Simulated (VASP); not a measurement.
# CeSbRh (C2/m) in VASP: reference runs, part 2 of 2

VASP 6.6.1. Earlier steps stand in the parts before.

**4. Equation of state, PBE, collinear spin, ferromagnetic start, 21.00 Å³/atom (volume scaled by 0.94)**

The input, INCAR:

```
SYSTEM = CeSbRh
PREC     = Accurate       ! precision mode
ENCUT    = 520            ! plane-wave cutoff, eV
EDIFF    = 1E-7           ! SCF threshold, eV
ISMEAR   = -1             ! smearing method
SIGMA    = 0.05           ! smearing width, eV
LREAL    = .FALSE.        ! projectors in reciprocal space
LASPH    = .TRUE.         ! aspherical terms in the spheres
NELM     = 100            ! most SCF steps
ALGO     = Normal         ! electronic algorithm
ISIF     = 2              ! what is computed and relaxed
LWAVE    = .FALSE.        ! write WAVECAR
LCHARG   = .FALSE.        ! write CHGCAR
ISPIN    = 2              ! spin polarisation
MAGMOM   = 1 1 0 0 0.6 0.6 ! initial moments
LORBIT   = 11             ! projections on sites
LMAXMIX  = 6              ! l up to which the mixer works
GGA      = PE             ! functional
NBANDS   = 45             ! bands
```

The input, KPOINTS:

```
regular mesh
0
G
  7 7 5
  0 0 0
```

The input, POSCAR:

```
CeSbRh
1.0
    5.3274839502     -2.1641858758      0.0000000000
    5.3274839502      2.1641858758      0.0000000000
   -4.5122243908      0.0000000000      5.4650501662
Ce Sb Rh
2 2 2
Direct
    0.5630730000      0.5630730000      0.3324500000
    0.4369270000      0.4369270000      0.6675500000
    0.8325660000      0.8325660000      0.9156260000
    0.1674340000      0.1674340000      0.0843740000
    0.1648120000      0.1648120000      0.6938410000
    0.8351880000      0.8351880000      0.3061590000
```

Potentials or basis: VASP PAW PBE potentials, release 64 (Ce, Sb, Rh_pv).

Started as:

```sh
$ cat potpaw_PBE.64/Ce/POTCAR potpaw_PBE.64/Sb/POTCAR potpaw_PBE.64/Rh_pv/POTCAR > POTCAR
$ mpirun -np 1 vasp_std > vasp.out
```

OUTCAR:

```text
SYSTEM = CeSbRh
   PREC = Accurate
   ENCUT = 520
   EDIFF = 1E-7
   ISMEAR = -1
   LREAL = .FALSE.
   LASPH = .TRUE.
   NELM = 100
   ISIF = 2
   ISPIN = 2
   LORBIT = 11
   GGA = PE

 Found     72 irreducible k-points:

 Following reciprocal coordinates:
            Coordinates               Weight
  0.000000  0.000000  0.000000      1.000000
  0.142857  0.000000 -0.000000      4.000000
  0.285714 -0.000000 -0.000000      4.000000
  0.428571 -0.000000 -0.000000      4.000000
  0.142857  0.142857 -0.000000      2.000000
  0.285714  0.142857 -0.000000      4.000000
   k-points           NKPTS =     72   k-points in BZ     NKDIM =     72   number of bands    NBANDS=     45
   number of dos      NEDOS =    301   number of ions     NIONS =      6
   total plane-waves  NPLWV = 124416
   dimension x,y,z NGX =    48 NGY =   48 NGZ =   54
   dimension x,y,z NGXF=    96 NGYF=   96 NGZF=  108
   ions per type =               2   2   2
   NGX,Y,Z   is equivalent  to a cutoff of  13.88, 13.88, 12.67 a.u.
   NGXF,Y,Z  is equivalent  to a cutoff of  27.75, 27.75, 25.33 a.u.
 SYSTEM =  CeSbRh
   PREC   = accura    normal or accurate (medium, high low for compatibility)
   ISTART =      0    job   : 0-new  1-cont  2-samecut
   ICHARG =      2    charge: 1-file 2-atom 10-const
   ISPIN  =      2    spin polarized calculation?
   LNONCOLLINEAR =      F non collinear calculations
   LSORBIT =      F    spin-orbit coupling
   LASPH  =      T    aspherical Exc in radial PAW
   ENCUT  =  520.0 eV  38.22 Ry    6.18 a.u.  10.69 10.69 13.18*2*pi/ulx,y,z
   NELM   =    100;   NELMIN=  2; NELMDL= -5     # of ELM steps
   EDIFF  = 0.1E-06   stopping-criterion for ELM
   LREAL  =      F    real-space projection
   EDIFFG = 0.1E-05   stopping-criterion for IOM
   NSW    =      0    number of steps for IOM
   IBRION =     -1    ionic relax: 0-MD 1-quasi-New 2-CG
   NFREE  =      0    steps in history (QN), initial steepest desc. (CG)
   ISIF   =      2    stress and relaxation
   ISYM   =      2    0-nonsym 1-usesym 2-fastsym
   POTIM  = 0.5000    time-step for ionic-motion
   TEBEG  =    0.0;   TEEND  =   0.0 temperature during run
   PSTRESS=    0.0 pullay stress
[... 53 lines left out ...]
      5     -35.8160      1.00000
      6     -35.7375      1.00000
[... 271 lines left out ...]
     43      10.9552      0.00000
     44      10.9986      0.00000

 [... further k-points ...]

 spin component 2

 k-point     1 :       0.0000    0.0000    0.0000
  band No.  band energies     occupation
      1     -35.9030      1.00000
      2     -35.8886      1.00000
      3     -35.8870      1.00000
      4     -35.8290      1.00000
      5     -35.8161      1.00000
      6     -35.7375      1.00000
[... 271 lines left out ...]
     43      10.9555      0.00000
     44      10.9989      0.00000

 [... further k-points ...]

 [bands above 44 left out]

------------------------ aborting loop because EDIFF is reached ----------------------------------------

  FORCE on cell =-STRESS in cart. coord.  units (eV):
  Direction    XX          YY          ZZ          XY          YZ          ZX
  --------------------------------------------------------------------------------------
  -------------------------------------------------------------------------------------
  Total        6.2723292      8.0731818      6.6630355      0.0000000      0.0000000      0.4286197
  in kB       79.7441011    102.6394838     84.7113993      0.0000000      0.0000000      5.4493140
  external PRESSURE =      89.0316614 kB  Pullay stress =       0.0000000 kB

 VOLUME and BASIS-vectors are now :
 -----------------------------------------------------------------------------
  energy-cutoff  :      520.00
  volume of cell :      126.02
      direct lattice vectors                 reciprocal lattice vectors
     5.327483950 -2.164185876  0.000000000     0.093852934 -0.231033760  0.077489773
     5.327483950  2.164185876  0.000000000     0.093852934  0.231033760  0.077489773
    -4.512224391  0.000000000  5.465050166     0.000000000  0.000000000  0.182980937

 POSITION                                       TOTAL-FORCE (eV/Angst)
 -----------------------------------------------------------------------------------
      4.49944      0.00000      1.81686         0.062954      0.000000     -0.059419
      1.64331      0.00000      3.64819        -0.062954      0.000000      0.059419
      4.73945      0.00000      5.00394         0.213446      0.000000      0.187483
      1.40329      0.00000      0.46111        -0.213446      0.000000     -0.187483
     -1.37470      0.00000      3.79188         0.075987      0.000000     -0.122069
      7.51744      0.00000      1.67317        -0.075987      0.000000      0.122069
 -----------------------------------------------------------------------------------
    total drift:                                0.000000     -0.000000      0.000000

  FREE ENERGIE OF THE ION-ELECTRON SYSTEM (eV)
  ---------------------------------------------------
  free  energy   TOTEN  =       -39.3123940222 eV

  energy  without entropy=      -39.2591810224  energy(sigma->0) =      -39.28578752

 total charge

# of ion       s       p       d       f       tot
--------------------------------------------------
    1        2.049   5.696   0.962   0.999   9.706
    2        2.049   5.696   0.962   0.999   9.706
    3        1.124   1.333   0.075   0.000   2.532
    4        1.124   1.333   0.075   0.000   2.532
    5        0.420   6.254   7.260   0.000  13.934
    6        0.420   6.254   7.260   0.000  13.934
--------------------------------------------------
tot          7.187  26.566  16.593   1.998  52.345

 magnetization (x)

# of ion       s       p       d       f       tot
--------------------------------------------------
    1       -0.000  -0.000   0.000   0.000   0.000
    2       -0.000  -0.000   0.000   0.000   0.000
    3       -0.000  -0.000   0.000   0.000  -0.000
    4       -0.000  -0.000   0.000   0.000  -0.000
    5       -0.000  -0.000  -0.000   0.000  -0.000
    6       -0.000  -0.000  -0.000   0.000  -0.000
--------------------------------------------------
tot         -0.000  -0.000  -0.000   0.001   0.001
```

Wall time 41 min (1 thread of Intel Xeon Platinum 8259CL at 2.50GHz (Skylake/Cascade Lake), shared host); peak memory 0.9 GiB.

What came out:

```
Free energy                                           : -39.3124 eV
Pressure                                              : 8.9 GPa
Largest force                                         : 0.284 eV/Å
Band gap on the k mesh                                : none (metal or under the smearing width)
Net moment                                            : 0.00 μB per cell
Valence electrons inside the program's atomic spheres : Ce 9.71; Sb 2.53; Rh 13.93
```

Caveat: the magnetic or orbital state may not be the lowest; spin-orbit coupling is left out, which moves the levels of the heavy elements; without U or exact exchange the f levels are misplaced, which can shift volumes.
